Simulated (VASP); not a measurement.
# BaSn5 (P6/mmm) in VASP: single point with PBEsol

Aim: the single point of BaSn5 with PBEsol.

Program: VASP 6.6.1. These are calculated values, not measurements. Logs are shortened: lines on timing, memory, paths and dates and some standing lists are left out, and cuts for length are marked.

## (1) The cell of the first run

It takes space group P6/mmm (No. 191, hexagonal). The conventional cell has a = 5.369 Å, b = 5.369 Å, c = 7.097 Å, α = 90.00°, β = 90.00°, γ = 120.00°. Ba (site symmetry 6/mmm) has 14 Sn at 3.55 to 3.74 Å within 4.7 Å. Within 3.8 Å of Sn (site symmetry 3m) lie 7 Sn at 2.90 to 3.42 Å and 3 Ba at 3.74 Å. Within 4.5 Å of Sn (site symmetry 6/mmm) lie 12 Sn at 3.42 Å and 2 Ba at 3.55 Å.

## (2) Single point, PBEsol

Input file INCAR:

```
SYSTEM = BaSn5
PREC = Accurate
ENCUT = 520
EDIFF = 1E-6
ISMEAR = 0
SIGMA = 0.1
LREAL = .False.
LASPH = .True.
NELM = 80
ALGO = Fast
ISIF = 2
LWAVE = .False.
LCHARG = .True.
GGA = PS
LELF = .True.
LVHAR = .True.
NBANDS = 49
```

Input file KPOINTS:

```
Automatic mesh
0
Gamma
  6 6 4
  0 0 0
```

Input file POSCAR:

```
BaSn5
1.0
    5.3690000000      0.0000000000      0.0000000000
   -2.6845000000      4.6496900000      0.0000000000
    0.0000000000      0.0000000000      7.0970000000
Ba Sn
1 5
Direct
    0.0000000000      0.0000000000      0.5000000000
    0.6666666700      0.3333333300      0.7959949600
    0.0000000000      0.0000000000      0.0000000000
    0.6666666700      0.3333333300      0.2040050400
    0.3333333300      0.6666666700      0.2040050400
    0.3333333300      0.6666666700      0.7959949600
```

Potentials or basis: VASP PAW PBE potentials, release 64 (Ba_sv, Sn_d).

Started as:

```bash
> cat potpaw_PBE.64/Ba_sv/POTCAR potpaw_PBE.64/Sn_d/POTCAR > POTCAR
> mpirun -np 1 vasp_std > vasp.out
```

OUTCAR:

```text
SYSTEM = BaSn5
   PREC = Accurate
   ENCUT = 520
   EDIFF = 1E-6
   ISMEAR = 0
   LREAL = .False.
   LASPH = .True.
   NELM = 80
   ISIF = 2
   GGA = PS

 ion  position               nearest neighbor table
   1  0.000  0.000  0.500-   3 3.55   3 3.55   5 3.74   6 3.74   2 3.74   4 3.74   6 3.74   2 3.74
                             4 3.74   5 3.74   2 3.74   4 3.74   5 3.74   6 3.74
   2  0.667  0.333  0.796-   4 2.90   6 3.10   6 3.10   6 3.10   3 3.42   3 3.42   3 3.42   1 3.74
                             1 3.74   1 3.74
   3  0.000  0.000  0.000-   5 3.42   6 3.42   2 3.42   4 3.42   5 3.42   6 3.42   2 3.42   4 3.42
                             2 3.42   4 3.42   5 3.42   6 3.42   1 3.55   1 3.55
   4  0.667  0.333  0.204-   2 2.90   5 3.10   5 3.10   5 3.10   3 3.42   3 3.42   3 3.42   1 3.74
                             1 3.74   1 3.74
   5  0.333  0.667  0.204-   6 2.90   4 3.10   4 3.10   4 3.10   3 3.42   3 3.42   3 3.42   1 3.74
                             1 3.74   1 3.74
   6  0.333  0.667  0.796-   5 2.90   2 3.10   2 3.10   2 3.10   3 3.42   3 3.42   3 3.42   1 3.74
                             1 3.74   1 3.74

  LATTYP: Found a hexagonal cell.
 ALAT       =     5.3690000000
 C/A-ratio  =     1.3218476439

  Lattice vectors:

 A1 = (   5.3690000000,   0.0000000000,   0.0000000000)
 A2 = (  -2.6845000000,   4.6496900000,   0.0000000000)
 A3 = (   0.0000000000,   0.0000000000,   7.0970000000)

Analysis of symmetry for initial positions (statically):
=====================================================================
 Subroutine PRICEL returns:
 Original cell was already a primitive cell.

 Routine SETGRP: Setting up the symmetry group for a
 hexagonal supercell.

 Subroutine GETGRP returns: Found 24 space group operations
 (whereof 24 operations were pure point group operations)
 out of a pool of 24 trial point group operations.

The static configuration has the point symmetry D_6h.

Analysis of symmetry for dynamics (positions and initial velocities):
=====================================================================
 Subroutine PRICEL returns:
 Original cell was already a primitive cell.

 Routine SETGRP: Setting up the symmetry group for a
 hexagonal supercell.

 Subroutine GETGRP returns: Found 24 space group operations
 (whereof 24 operations were pure point group operations)
 out of a pool of 24 trial point group operations.

The dynamic configuration has the point symmetry D_6h.

 Subroutine INISYM returns: Found 24 space group operations
 (whereof 24 operations are pure point group operations),
 and found     1 'primitive' translations

----------------------------------------------------------------------------------------

                                     Primitive cell

  volume of cell :     177.1708

  direct lattice vectors                    reciprocal lattice vectors
     5.369000000  0.000000000  0.000000000     0.186254424  0.107534051  0.000000000
    -2.684500000  4.649690000  0.000000000     0.000000000  0.215068101  0.000000000
     0.000000000  0.000000000  7.097000000     0.000000000  0.000000000  0.140904608

  length of vectors
     5.369000000  5.368999660  7.097000000     0.215068088  0.215068101  0.140904608

  position of ions in fractional coordinates (direct lattice)
     0.000000000  0.000000000  0.500000000
     0.666666670  0.333333330  0.795994960
     0.000000000  0.000000000  0.000000000
     0.666666670  0.333333330  0.204005040
     0.333333330  0.666666670  0.204005040
     0.333333330  0.666666670  0.795994960

  ion indices of the primitive-cell ions
   primitive index   ion index
                 1           1
                 2           2
                 3           3
                 4           4
                 5           5
                 6           6

----------------------------------------------------------------------------------------

 KPOINTS: Automatic mesh

Automatic generation of k-mesh.
 Grid dimensions read from file:
 generate k-points for:    6    6    4

 Generating k-lattice:

  Cartesian coordinates                     Fractional coordinates (reciprocal lattice)
     0.031042404  0.017922342  0.000000000     0.166666667  0.000000000  0.000000000
     0.000000000  0.035844684  0.000000000     0.000000000  0.166666667  0.000000000
     0.000000000  0.000000000  0.035226152     0.000000000  0.000000000  0.250000000

  Length of vectors
     0.035844681  0.035844684  0.035226152

  Shift w.r.t. Gamma in fractional coordinates (k-lattice)
     0.000000000  0.000000000  0.000000000

 Subroutine IBZKPT returns following result:
 ===========================================

 Found     21 irreducible k-points:

 Following reciprocal coordinates:
            Coordinates               Weight
  0.000000  0.000000  0.000000      1.000000
  0.166667  0.000000  0.000000      6.000000
  0.333333  0.000000  0.000000      6.000000
  0.500000  0.000000  0.000000      3.000000
  0.166667  0.166667  0.000000      6.000000
  0.333333  0.166667  0.000000     12.000000
[... 13 lines left out ...]
  0.333333  0.166667  0.500000     12.000000
  0.333333  0.333333  0.500000      2.000000
   k-points           NKPTS =     21   k-points in BZ     NKDIM =     21   number of bands    NBANDS=     49
   number of dos      NEDOS =    301   number of ions     NIONS =      6
   total plane-waves  NPLWV =  86400
   dimension x,y,z NGX =    40 NGY =   40 NGZ =   54
   dimension x,y,z NGXF=    80 NGYF=   80 NGZF=  108
   ions per type =               1   5
   NGX,Y,Z   is equivalent  to a cutoff of  12.39, 12.39, 12.65 a.u.
   NGXF,Y,Z  is equivalent  to a cutoff of  24.77, 24.77, 25.30 a.u.
 SYSTEM =  BaSn5
   PREC   = accura    normal or accurate (medium, high low for compatibility)
   ISTART =      0    job   : 0-new  1-cont  2-samecut
   ICHARG =      2    charge: 1-file 2-atom 10-const
   ISPIN  =      1    spin polarized calculation?
   LNONCOLLINEAR =      F non collinear calculations
   LSORBIT =      F    spin-orbit coupling
   LASPH  =      T    aspherical Exc in radial PAW
   ENCUT  =  520.0 eV  38.22 Ry    6.18 a.u.   9.98  9.98 13.20*2*pi/ulx,y,z
   NELM   =     80;   NELMIN=  2; NELMDL= -5     # of ELM steps
   EDIFF  = 0.1E-05   stopping-criterion for ELM
   LREAL  =      F    real-space projection
   EDIFFG = 0.1E-04   stopping-criterion for IOM
   NSW    =      0    number of steps for IOM
   IBRION =     -1    ionic relax: 0-MD 1-quasi-New 2-CG
   NFREE  =      0    steps in history (QN), initial steepest desc. (CG)
   ISIF   =      2    stress and relaxation
   ISYM   =      2    0-nonsym 1-usesym 2-fastsym
   POTIM  = 0.5000    time-step for ionic-motion
   TEBEG  =    0.0;   TEEND  =   0.0 temperature during run
   PSTRESS=    0.0 pullay stress
   NELECT =      80.0000    total number of electrons
   NUPDOWN=      -1.0000    fix difference up-down
   EMIN   =  10.00;   EMAX   =-10.00  energy-range for DOS
   EFERMI =   0.00;   METHOD = LEGACY
   ISMEAR =     0;   SIGMA  =   0.10  broadening in eV -4-tet -1-fermi 0-gaus
   EFERMI_NEDOS =   21; number of points for ismear=-14 and -15
   IALGO  =     68    algorithm
   IMIX   =      4    mixing-type and parameters
     AMIX     =   0.40;   BMIX     =  1.00
     AMIX_MAG =   1.60;   BMIX_MAG =  1.00
  volume/ion in A,a.u.               =      29.53       199.27
  Fermi-wavevector in a.u.,A,eV,Ry     =   1.255955  2.373411 21.462143  1.577423
  Thomas-Fermi vector in A             =   2.389687
   LORBIT       =      0    0 simple, 1 ext, 2 COOP (PROOUT), +10 PAW based schemes
   GGA     = PS    functional components
   LHFCALC =     F    Hartree Fock is set to
   AEXX    =    0.0000 exact exchange contribution
   IVDW    =     0    specifies the selected vdW correction
   LEPSILON=     F    determine dielectric tensor
   LRPA    =     F    only Hartree local field effects (RPA)
 non-spin polarized calculation
 RMM-DIIS sequential band-by-band and
 Gauss-broadening in eV      SIGMA  =   0.10
  energy-cutoff  :      520.00
  volume of cell :      177.17
 maximum number of plane-waves:      4794
 NGX is ok and might be reduce to    40
   NGX = 19   NGY = 19   NGZ = 27

 number of electron      80.0000001 magnetization

 Free energy of the ion-electron system (eV)
  ---------------------------------------------------
  ext. energy  EPLUGINS =         0.00000000
  ---------------------------------------------------
  free energy    TOTEN  =       -25.50751326 eV

  energy without entropy =      -25.49035914  energy(sigma->0) =      -25.49893620

 E-fermi :   6.7011     XC(G=0): -10.0901

 val. band max:        6.6305559540   @ k =   0.1667   0.0000   0.5000
 cond. band min:       6.7241505978   @ k =   0.1667   0.1667   0.0000
 fundamental gap:      0.0935946438
 Fermi energy:         6.7011329552

 k-point     1 :       0.0000    0.0000    0.0000
  band No.  band energies     occupation
      1     -21.3549      2.00000
      2     -14.7176      2.00000
      3     -14.6290      2.00000
      4     -14.6290      2.00000
      5     -14.5980      2.00000
      6     -14.5887      2.00000
[... 41 lines left out ...]
     48       9.3281      0.00000
     49      10.4511      0.00000

 k-point     2 :       0.1667    0.0000    0.0000
  band No.  band energies     occupation
      1     -21.3542      2.00000
      2     -14.7144      2.00000
      3     -14.6295      2.00000
      4     -14.6257      2.00000
      5     -14.6167      2.00000
      6     -14.6054      2.00000
[... 41 lines left out ...]
     48       9.9351      0.00000
     49      10.2469      0.00000

 k-point     3 :       0.3333    0.0000    0.0000
  band No.  band energies     occupation
      1     -21.3529      2.00000
      2     -14.7057      2.00000
      3     -14.6648      2.00000
      4     -14.6328      2.00000
      5     -14.6267      2.00000
      6     -14.6132      2.00000
[... 925 lines left out ...]
     48      10.7140      0.00000
     49      10.9217      0.00000

 k-point    21 :       0.3333    0.3333    0.5000
  band No.  band energies     occupation
      1     -21.3515      2.00000
      2     -14.6811      2.00000
      3     -14.6811      2.00000
      4     -14.6710      2.00000
      5     -14.6527      2.00000
      6     -14.6189      2.00000
[... 41 lines left out ...]
     48      11.3974      0.00000
     49      11.7198      0.00000

------------------------ aborting loop because EDIFF is reached ----------------------------------------

  FORCE on cell =-STRESS in cart. coord.  units (eV):
  Direction    XX          YY          ZZ          XY          YZ          ZX
  --------------------------------------------------------------------------------------
  -------------------------------------------------------------------------------------
  Total       -0.2241890     -0.2241889      0.1148781      0.0000000      0.0000000      0.0000000
  in kB       -2.0273680     -2.0273677      1.0388565      0.0000000      0.0000000      0.0000000
  external PRESSURE =      -1.0052931 kB  Pullay stress =       0.0000000 kB

 VOLUME and BASIS-vectors are now :
 -----------------------------------------------------------------------------
  energy-cutoff  :      520.00
  volume of cell :      177.17
      direct lattice vectors                 reciprocal lattice vectors
     5.369000000  0.000000000  0.000000000     0.186254424  0.107534051  0.000000000
    -2.684500000  4.649690000  0.000000000     0.000000000  0.215068101  0.000000000
     0.000000000  0.000000000  7.097000000     0.000000000  0.000000000  0.140904608

 POSITION                                       TOTAL-FORCE (eV/Angst)
 -----------------------------------------------------------------------------------
      0.00000      0.00000      3.54850        -0.000000      0.000000      0.000000
      2.68450      1.54990      5.64918        -0.000000      0.000000     -0.142316
      0.00000      0.00000      0.00000        -0.000000      0.000000      0.000000
      2.68450      1.54990      1.44782        -0.000000      0.000000      0.142316
     -0.00000      3.09979      1.44782         0.000000     -0.000000      0.142316
     -0.00000      3.09979      5.64918         0.000000     -0.000000     -0.142316
 -----------------------------------------------------------------------------------
    total drift:                                0.000000     -0.000000      0.000000

  FREE ENERGIE OF THE ION-ELECTRON SYSTEM (eV)
  ---------------------------------------------------
  free  energy   TOTEN  =       -25.5075132583 eV

  energy  without entropy=      -25.4903591363  energy(sigma->0) =      -25.49893620
```

It took 2.2 min on 1 thread of Intel Xeon 6975P-C (Granite Rapids), shared host; peak memory 0.37 GiB.

What came out:

- Free energy: -25.5075 eV
- Pressure: -0.1 GPa
- Largest force: 0.142 eV/Å
- Band gap on the k mesh: zero (band 40 reaches 7.72 eV, above the bottom of band 41 at 5.16 eV)

Forces in eV/Å, atoms in the order of the input:
```
Ba   0.000  0.000  0.000
Sn   0.000  0.000 -0.142
Sn   0.000  0.000  0.000
Sn   0.000  0.000  0.142
Sn   0.000  0.000  0.142
Sn   0.000  0.000 -0.142
```

Levels at points of the mesh, in eV from the Fermi level:
| k point | band 38 | band 39 | band 40 | band 41 | band 42 | band 43 |
| --- | --- | --- | --- | --- | --- | --- |
| (0.00, 0.00, 0.00) | -1.73 | -1.73 | -0.72 | -0.72 | 0.14 | 0.53 |
| (0.50, 0.00, 0.00) | -2.03 | -1.03 | 0.52 | 1.85 | 2.04 | 2.13 |
| (0.00, 0.00, 0.50) | -2.00 | -1.57 | -1.55 | -1.54 | -1.54 | 1.00 |
| (0.50, 0.00, 0.50) | -1.74 | -0.35 | 1.02 | 1.18 | 1.43 | 1.65 |

Caveat: the PAW data sets were made with another functional, which shifts forces and pressure a little; spin-orbit coupling is left out, which moves the levels of the heavy elements.
